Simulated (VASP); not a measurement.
# Hf3Au (Pm-3m) in VASP: a series of runs

Runs on Hf3Au. Level: r2SCAN. Tasks: single point.

Program: VASP 6.6.1. These are calculated values, not measurements. Logs are shortened: lines on timing, memory, paths and dates and some standing lists are left out, and cuts for length are marked.

## 1. The structure

It takes space group Pm-3m (No. 221, cubic). Conventional cell: a = 4.326 Å, b = 4.326 Å, c = 4.326 Å, α = 90.00°, β = 90.00°, γ = 90.00°. Hf (site symmetry 4/mmm) is surrounded by 8 Hf at 3.06 Å and 4 Au at 3.06 Å. Au (site symmetry m-3m) is surrounded by 12 Hf at 3.06 Å.

The cell comes from a database or a generator and needn't be the stable form of this composition.

## 2. Single point, r2SCAN

POSCAR reads:

```
Hf3Au
1.0
    4.3264138492      0.0000000000      0.0000000000
    0.0000000000      4.3264138492      0.0000000000
    0.0000000000      0.0000000000      4.3264138492
Hf Au
3 1
Direct
    0.5000000000      0.0000000000      0.0000000000
    0.0000000000      0.5000000000      0.0000000000
    0.0000000000      0.0000000000      0.5000000000
    0.5000000000      0.5000000000      0.5000000000
```

INCAR.step1 reads:

```
SYSTEM = Hf3Au
ALGO     = Normal         ! electronic algorithm
EDIFF    = 1E-4           ! SCF threshold, eV
ENCUT    = 520            ! plane-wave cutoff, eV
GGA      = PE             ! functional
ISMEAR   = 0              ! smearing method
LASPH    = .True.         ! aspherical terms in the spheres
LCHARG   = .False.        ! write CHGCAR
LREAL    = .False.        ! projectors in reciprocal space
LWAVE    = .True.         ! write WAVECAR
NBANDS   = 28             ! bands
NELM     = 100            ! most SCF steps
PREC     = Accurate       ! precision mode
SIGMA    = 0.1            ! smearing width, eV
```

INCAR.step2 reads:

```
SYSTEM = Hf3Au
ALGO     = Normal         ! electronic algorithm
EDIFF    = 1E-7           ! SCF threshold, eV
ENCUT    = 520            ! plane-wave cutoff, eV
ISIF     = 2              ! what is computed and relaxed
ISMEAR   = 0              ! smearing method
ISTART   = 1            
LASPH    = .True.         ! aspherical terms in the spheres
LCHARG   = .False.        ! write CHGCAR
LMIXTAU  = .True.       
LREAL    = .False.        ! projectors in reciprocal space
LWAVE    = .False.        ! write WAVECAR
METAGGA  = R2SCAN         ! meta-GGA
NBANDS   = 28             ! bands
NELM     = 100            ! most SCF steps
PREC     = Accurate       ! precision mode
SIGMA    = 0.1            ! smearing width, eV
```

KPOINTS reads:

```
k-points
0
Gamma
  10 10 10
  0 0 0
```

Potentials or basis: VASP PAW PBE potentials, release 64 (Hf_pv, Au).

Run with:

```sh
cat potpaw_PBE.64/Hf_pv/POTCAR potpaw_PBE.64/Au/POTCAR > POTCAR
cp INCAR.step1 INCAR
mpirun -np 1 vasp_std > vasp.out
cp INCAR.step2 INCAR
mpirun -np 1 vasp_std > vasp.out
```

OUTCAR:

```text
SYSTEM = Hf3Au
   EDIFF = 1E-7
   ENCUT = 520
   ISIF = 2
   ISMEAR = 0
   ISTART = 1
   LASPH = .True.
   LREAL = .False.
   METAGGA = R2SCAN
   NELM = 100
   PREC = Accurate

 ion  position               nearest neighbor table
   1  0.500  0.000  0.000-   2 3.06   3 3.06   4 3.06   3 3.06   4 3.06   2 3.06   4 3.06   4 3.06
                             2 3.06   3 3.06   3 3.06   2 3.06
   2  0.000  0.500  0.000-   1 3.06   3 3.06   4 3.06   3 3.06   4 3.06   1 3.06   3 3.06   3 3.06
                             1 3.06   4 3.06   4 3.06   1 3.06
   3  0.000  0.000  0.500-   1 3.06   2 3.06   4 3.06   1 3.06   2 3.06   2 3.06   4 3.06   2 3.06
                             1 3.06   4 3.06   1 3.06   4 3.06
   4  0.500  0.500  0.500-   1 3.06   2 3.06   3 3.06   1 3.06   2 3.06   1 3.06   3 3.06   1 3.06
                             2 3.06   3 3.06   2 3.06   3 3.06

  LATTYP: Found a simple cubic cell.
 ALAT       =     4.3264138492

  Lattice vectors:

 A1 = (   4.3264138492,   0.0000000000,   0.0000000000)
 A2 = (   0.0000000000,   4.3264138492,   0.0000000000)
 A3 = (   0.0000000000,   0.0000000000,   4.3264138492)

Analysis of symmetry for initial positions (statically):
=====================================================================
 Subroutine PRICEL returns:
 Original cell was already a primitive cell.

 Routine SETGRP: Setting up the symmetry group for a
 simple cubic supercell.

 Subroutine GETGRP returns: Found 48 space group operations
 (whereof 48 operations were pure point group operations)
 out of a pool of 48 trial point group operations.

The static configuration has the point symmetry O_h .

Analysis of symmetry for dynamics (positions and initial velocities):
=====================================================================
 Subroutine PRICEL returns:
 Original cell was already a primitive cell.

 Routine SETGRP: Setting up the symmetry group for a
 simple cubic supercell.

 Subroutine GETGRP returns: Found 48 space group operations
 (whereof 48 operations were pure point group operations)
 out of a pool of 48 trial point group operations.

The dynamic configuration has the point symmetry O_h .

 Subroutine INISYM returns: Found 48 space group operations
 (whereof 48 operations are pure point group operations),
 and found     1 'primitive' translations

----------------------------------------------------------------------------------------

                                     Primitive cell

  volume of cell :      80.9812

  direct lattice vectors                    reciprocal lattice vectors
     4.326413849  0.000000000  0.000000000     0.231138313  0.000000000  0.000000000
     0.000000000  4.326413849  0.000000000     0.000000000  0.231138313  0.000000000
     0.000000000  0.000000000  4.326413849     0.000000000  0.000000000  0.231138313

  length of vectors
     4.326413849  4.326413849  4.326413849     0.231138313  0.231138313  0.231138313

  position of ions in fractional coordinates (direct lattice)
     0.500000000  0.000000000  0.000000000
     0.000000000  0.500000000  0.000000000
     0.000000000  0.000000000  0.500000000
     0.500000000  0.500000000  0.500000000

  ion indices of the primitive-cell ions
   primitive index   ion index
                 1           1
                 2           2
                 3           3
                 4           4

----------------------------------------------------------------------------------------

 KPOINTS: k-points

Automatic generation of k-mesh.
 Grid dimensions read from file:
 generate k-points for:   10   10   10

 Generating k-lattice:

  Cartesian coordinates                     Fractional coordinates (reciprocal lattice)
     0.023113831  0.000000000  0.000000000     0.100000000  0.000000000  0.000000000
     0.000000000  0.023113831  0.000000000     0.000000000  0.100000000  0.000000000
     0.000000000  0.000000000  0.023113831     0.000000000  0.000000000  0.100000000

  Length of vectors
     0.023113831  0.023113831  0.023113831

  Shift w.r.t. Gamma in fractional coordinates (k-lattice)
     0.000000000  0.000000000  0.000000000

 Subroutine IBZKPT returns following result:
 ===========================================

 Found     56 irreducible k-points:

 Following reciprocal coordinates:
            Coordinates               Weight
  0.000000  0.000000  0.000000      1.000000
  0.100000  0.000000  0.000000      6.000000
  0.200000  0.000000  0.000000      6.000000
  0.300000  0.000000  0.000000      6.000000
  0.400000  0.000000  0.000000      6.000000
  0.500000  0.000000  0.000000      3.000000
[... 16 lines left out ...]
  0.200000  0.100000  0.100000     24.000000
  0.300000  0.100000  0.100000     24.000000
 [... further k-points ...]
   k-points           NKPTS =     56   k-points in BZ     NKDIM =     56   number of bands    NBANDS=     28
   number of dos      NEDOS =    301   number of ions     NIONS =      4
   total plane-waves  NPLWV =  32768
   dimension x,y,z NGX =    32 NGY =   32 NGZ =   32
   dimension x,y,z NGXF=    64 NGYF=   64 NGZF=   64
   ions per type =               3   1
   NGX,Y,Z   is equivalent  to a cutoff of  12.30, 12.30, 12.30 a.u.
   NGXF,Y,Z  is equivalent  to a cutoff of  24.59, 24.59, 24.59 a.u.
 SYSTEM =  Hf3Au
   PREC   = accura    normal or accurate (medium, high low for compatibility)
   ISTART =      1    job   : 0-new  1-cont  2-samecut
   ICHARG =      0    charge: 1-file 2-atom 10-const
   ISPIN  =      1    spin polarized calculation?
   LNONCOLLINEAR =      F non collinear calculations
   LSORBIT =      F    spin-orbit coupling
   LASPH  =      T    aspherical Exc in radial PAW
   ENCUT  =  520.0 eV  38.22 Ry    6.18 a.u.   8.04  8.04  8.04*2*pi/ulx,y,z
   NELM   =    100;   NELMIN=  2; NELMDL=  0     # of ELM steps
   EDIFF  = 0.1E-06   stopping-criterion for ELM
   LREAL  =      F    real-space projection
   EDIFFG = 0.1E-05   stopping-criterion for IOM
   NSW    =      0    number of steps for IOM
   IBRION =     -1    ionic relax: 0-MD 1-quasi-New 2-CG
   NFREE  =      0    steps in history (QN), initial steepest desc. (CG)
   ISIF   =      2    stress and relaxation
   ISYM   =      2    0-nonsym 1-usesym 2-fastsym
   POTIM  = 0.5000    time-step for ionic-motion
   TEBEG  =    0.0;   TEEND  =   0.0 temperature during run
   PSTRESS=    0.0 pullay stress
   NELECT =      41.0000    total number of electrons
   NUPDOWN=      -1.0000    fix difference up-down
   EMIN   =  10.00;   EMAX   =-10.00  energy-range for DOS
   EFERMI =   0.00;   METHOD = LEGACY
   ISMEAR =     0;   SIGMA  =   0.10  broadening in eV -4-tet -1-fermi 0-gaus
   EFERMI_NEDOS =   21; number of points for ismear=-14 and -15
   IALGO  =     38    algorithm
   IMIX   =      4    mixing-type and parameters
     AMIX     =   0.40;   BMIX     =  1.00
     AMIX_MAG =   1.60;   BMIX_MAG =  1.00
  volume/ion in A,a.u.               =      20.25       136.62
  Fermi-wavevector in a.u.,A,eV,Ry     =   1.304792  2.465700 23.163687  1.702483
  Thomas-Fermi vector in A             =   2.435704
   LORBIT       =      0    0 simple, 1 ext, 2 COOP (PROOUT), +10 PAW based schemes
   METAGGA = R2SCAN    functional components
   LHFCALC =     F    Hartree Fock is set to
   AEXX    =    0.0000 exact exchange contribution
   IVDW    =     0    specifies the selected vdW correction
   LEPSILON=     F    determine dielectric tensor
   LRPA    =     F    only Hartree local field effects (RPA)
 non-spin polarized calculation
 Gauss-broadening in eV      SIGMA  =   0.10
  energy-cutoff  :      520.00
  volume of cell :       80.98
 maximum number of plane-waves:      2224
   NGX = 17   NGY = 17   NGZ = 17

 number of electron      41.0000009 magnetization

 Free energy of the ion-electron system (eV)
  ---------------------------------------------------
  ext. energy  EPLUGINS =         0.00000000
  ---------------------------------------------------
  free energy    TOTEN  =      -186.80823730 eV

  energy without entropy =     -186.77431487  energy(sigma->0) =     -186.79127609

 E-fermi :   5.8896     XC(G=0): -12.7294

 val. band max:        5.8884299068   @ k =   0.3000   0.3000   0.0000
 cond. band min:       5.8939093866   @ k =   0.5000   0.5000   0.2000
 fundamental gap:      0.0054794799
 Fermi energy:         5.8896481361

 k-point     1 :       0.0000    0.0000    0.0000
  band No.  band energies     occupation
      1     -26.0001      2.00000
      2     -26.0001      2.00000
      3     -26.0001      2.00000
      4     -25.5645      2.00000
      5     -25.5645      2.00000
      6     -25.5644      2.00000
[... 20 lines left out ...]
     27      10.2871      0.00000
     28      11.8785      0.00000

 k-point     2 :       0.1000    0.0000    0.0000
  band No.  band energies     occupation
      1     -25.9897      2.00000
      2     -25.9897      2.00000
      3     -25.9849      2.00000
      4     -25.5682      2.00000
      5     -25.5682      2.00000
      6     -25.5662      2.00000
[... 20 lines left out ...]
     27      10.4806      0.00000
     28      11.5530      0.00000

 k-point     3 :       0.2000    0.0000    0.0000
  band No.  band energies     occupation
      1     -25.9604      2.00000
      2     -25.9604      2.00000
      3     -25.9406      2.00000
      4     -25.5798      2.00000
      5     -25.5798      2.00000
      6     -25.5707      2.00000
[... 20 lines left out ...]
     27      10.5512      0.00000
     28      10.6627      0.00000

 k-point     4 :       0.3000    0.0000    0.0000
  band No.  band energies     occupation
      1     -25.9185      2.00000
      2     -25.9185      2.00000
      3     -25.8708      2.00000
      4     -25.5999      2.00000
      5     -25.5999      2.00000
      6     -25.5763      2.00000
[... 578 lines left out ...]
     27      10.6972      0.00000
     28      11.3769      0.00000

 k-point    23 :       0.2000    0.1000    0.1000
  band No.  band energies     occupation
      1     -26.0007      2.00000
      2     -25.9173      2.00000
      3     -25.8865      2.00000
      4     -25.6183      2.00000
      5     -25.5959      2.00000
      6     -25.5275      2.00000
[... 20 lines left out ...]
     27      10.5668      0.00000
     28      10.8523      0.00000

 k-point    24 :       0.3000    0.1000    0.1000
  band No.  band energies     occupation
      1     -25.9695      2.00000
      2     -25.8766      2.00000
      3     -25.8248      2.00000
      4     -25.6542      2.00000
      5     -25.6083      2.00000
      6     -25.5172      2.00000
[... 20 lines left out ...]
     27       9.9900      0.00000
     28      10.5930      0.00000

 [... further k-points ...]

------------------------ aborting loop because EDIFF is reached ----------------------------------------

  FORCE on cell =-STRESS in cart. coord.  units (eV):
  Direction    XX          YY          ZZ          XY          YZ          ZX
  --------------------------------------------------------------------------------------
  -------------------------------------------------------------------------------------
  Total       -0.3768574     -0.3768574     -0.3768574      0.0000000      0.0000000     -0.0000000
  in kB       -7.4559573     -7.4559573     -7.4559573      0.0000000      0.0000000     -0.0000000
  external PRESSURE =      -7.4559573 kB  Pullay stress =       0.0000000 kB

 VOLUME and BASIS-vectors are now :
 -----------------------------------------------------------------------------
  energy-cutoff  :      520.00
  volume of cell :       80.98
      direct lattice vectors                 reciprocal lattice vectors
     4.326413849  0.000000000  0.000000000     0.231138313  0.000000000  0.000000000
     0.000000000  4.326413849  0.000000000     0.000000000  0.231138313  0.000000000
     0.000000000  0.000000000  4.326413849     0.000000000  0.000000000  0.231138313

 POSITION                                       TOTAL-FORCE (eV/Angst)
 -----------------------------------------------------------------------------------
      2.16321      0.00000      0.00000         0.000000      0.000000      0.000000
      0.00000      2.16321      0.00000         0.000000      0.000000      0.000000
      0.00000      0.00000      2.16321         0.000000      0.000000      0.000000
      2.16321      2.16321      2.16321         0.000000      0.000000      0.000000
 -----------------------------------------------------------------------------------
    total drift:                                0.000000      0.000000     -0.000000

  FREE ENERGIE OF THE ION-ELECTRON SYSTEM (eV)
  ---------------------------------------------------
  free  energy   TOTEN  =      -186.8082373050 eV

  energy  without entropy=     -186.7743148721  energy(sigma->0) =     -186.79127609
```

It took 2 min on 1 thread of Intel Xeon 6975P-C (Granite Rapids), shared host; peak memory 0.26 GiB.

Results:

- Free energy: -186.8082 eV
- Pressure: -0.7 GPa
- Band gap on the k mesh: none (metal or under the smearing width)

Levels at points of the mesh, in eV from the Fermi level:
```tsv
k point	band 19	band 20	band 21	band 22	band 23	band 24
(0.00, 0.00, 0.00)	-0.60	0.22	0.22	2.16	2.16	2.16
(0.50, 0.00, 0.00)	-0.91	-0.89	1.37	1.37	1.63	1.78
(0.50, 0.50, 0.00)	-1.12	-0.36	-0.10	-0.10	1.79	1.79
(0.50, 0.50, 0.50)	-0.09	-0.09	-0.09	0.88	1.45	1.45
```

Caveat: the PAW data sets were made with another functional, which shifts forces and pressure a little. The run has no spin-orbit coupling, so splittings on Au, Hf are missing.

(Part 1 of 2 ends here.)
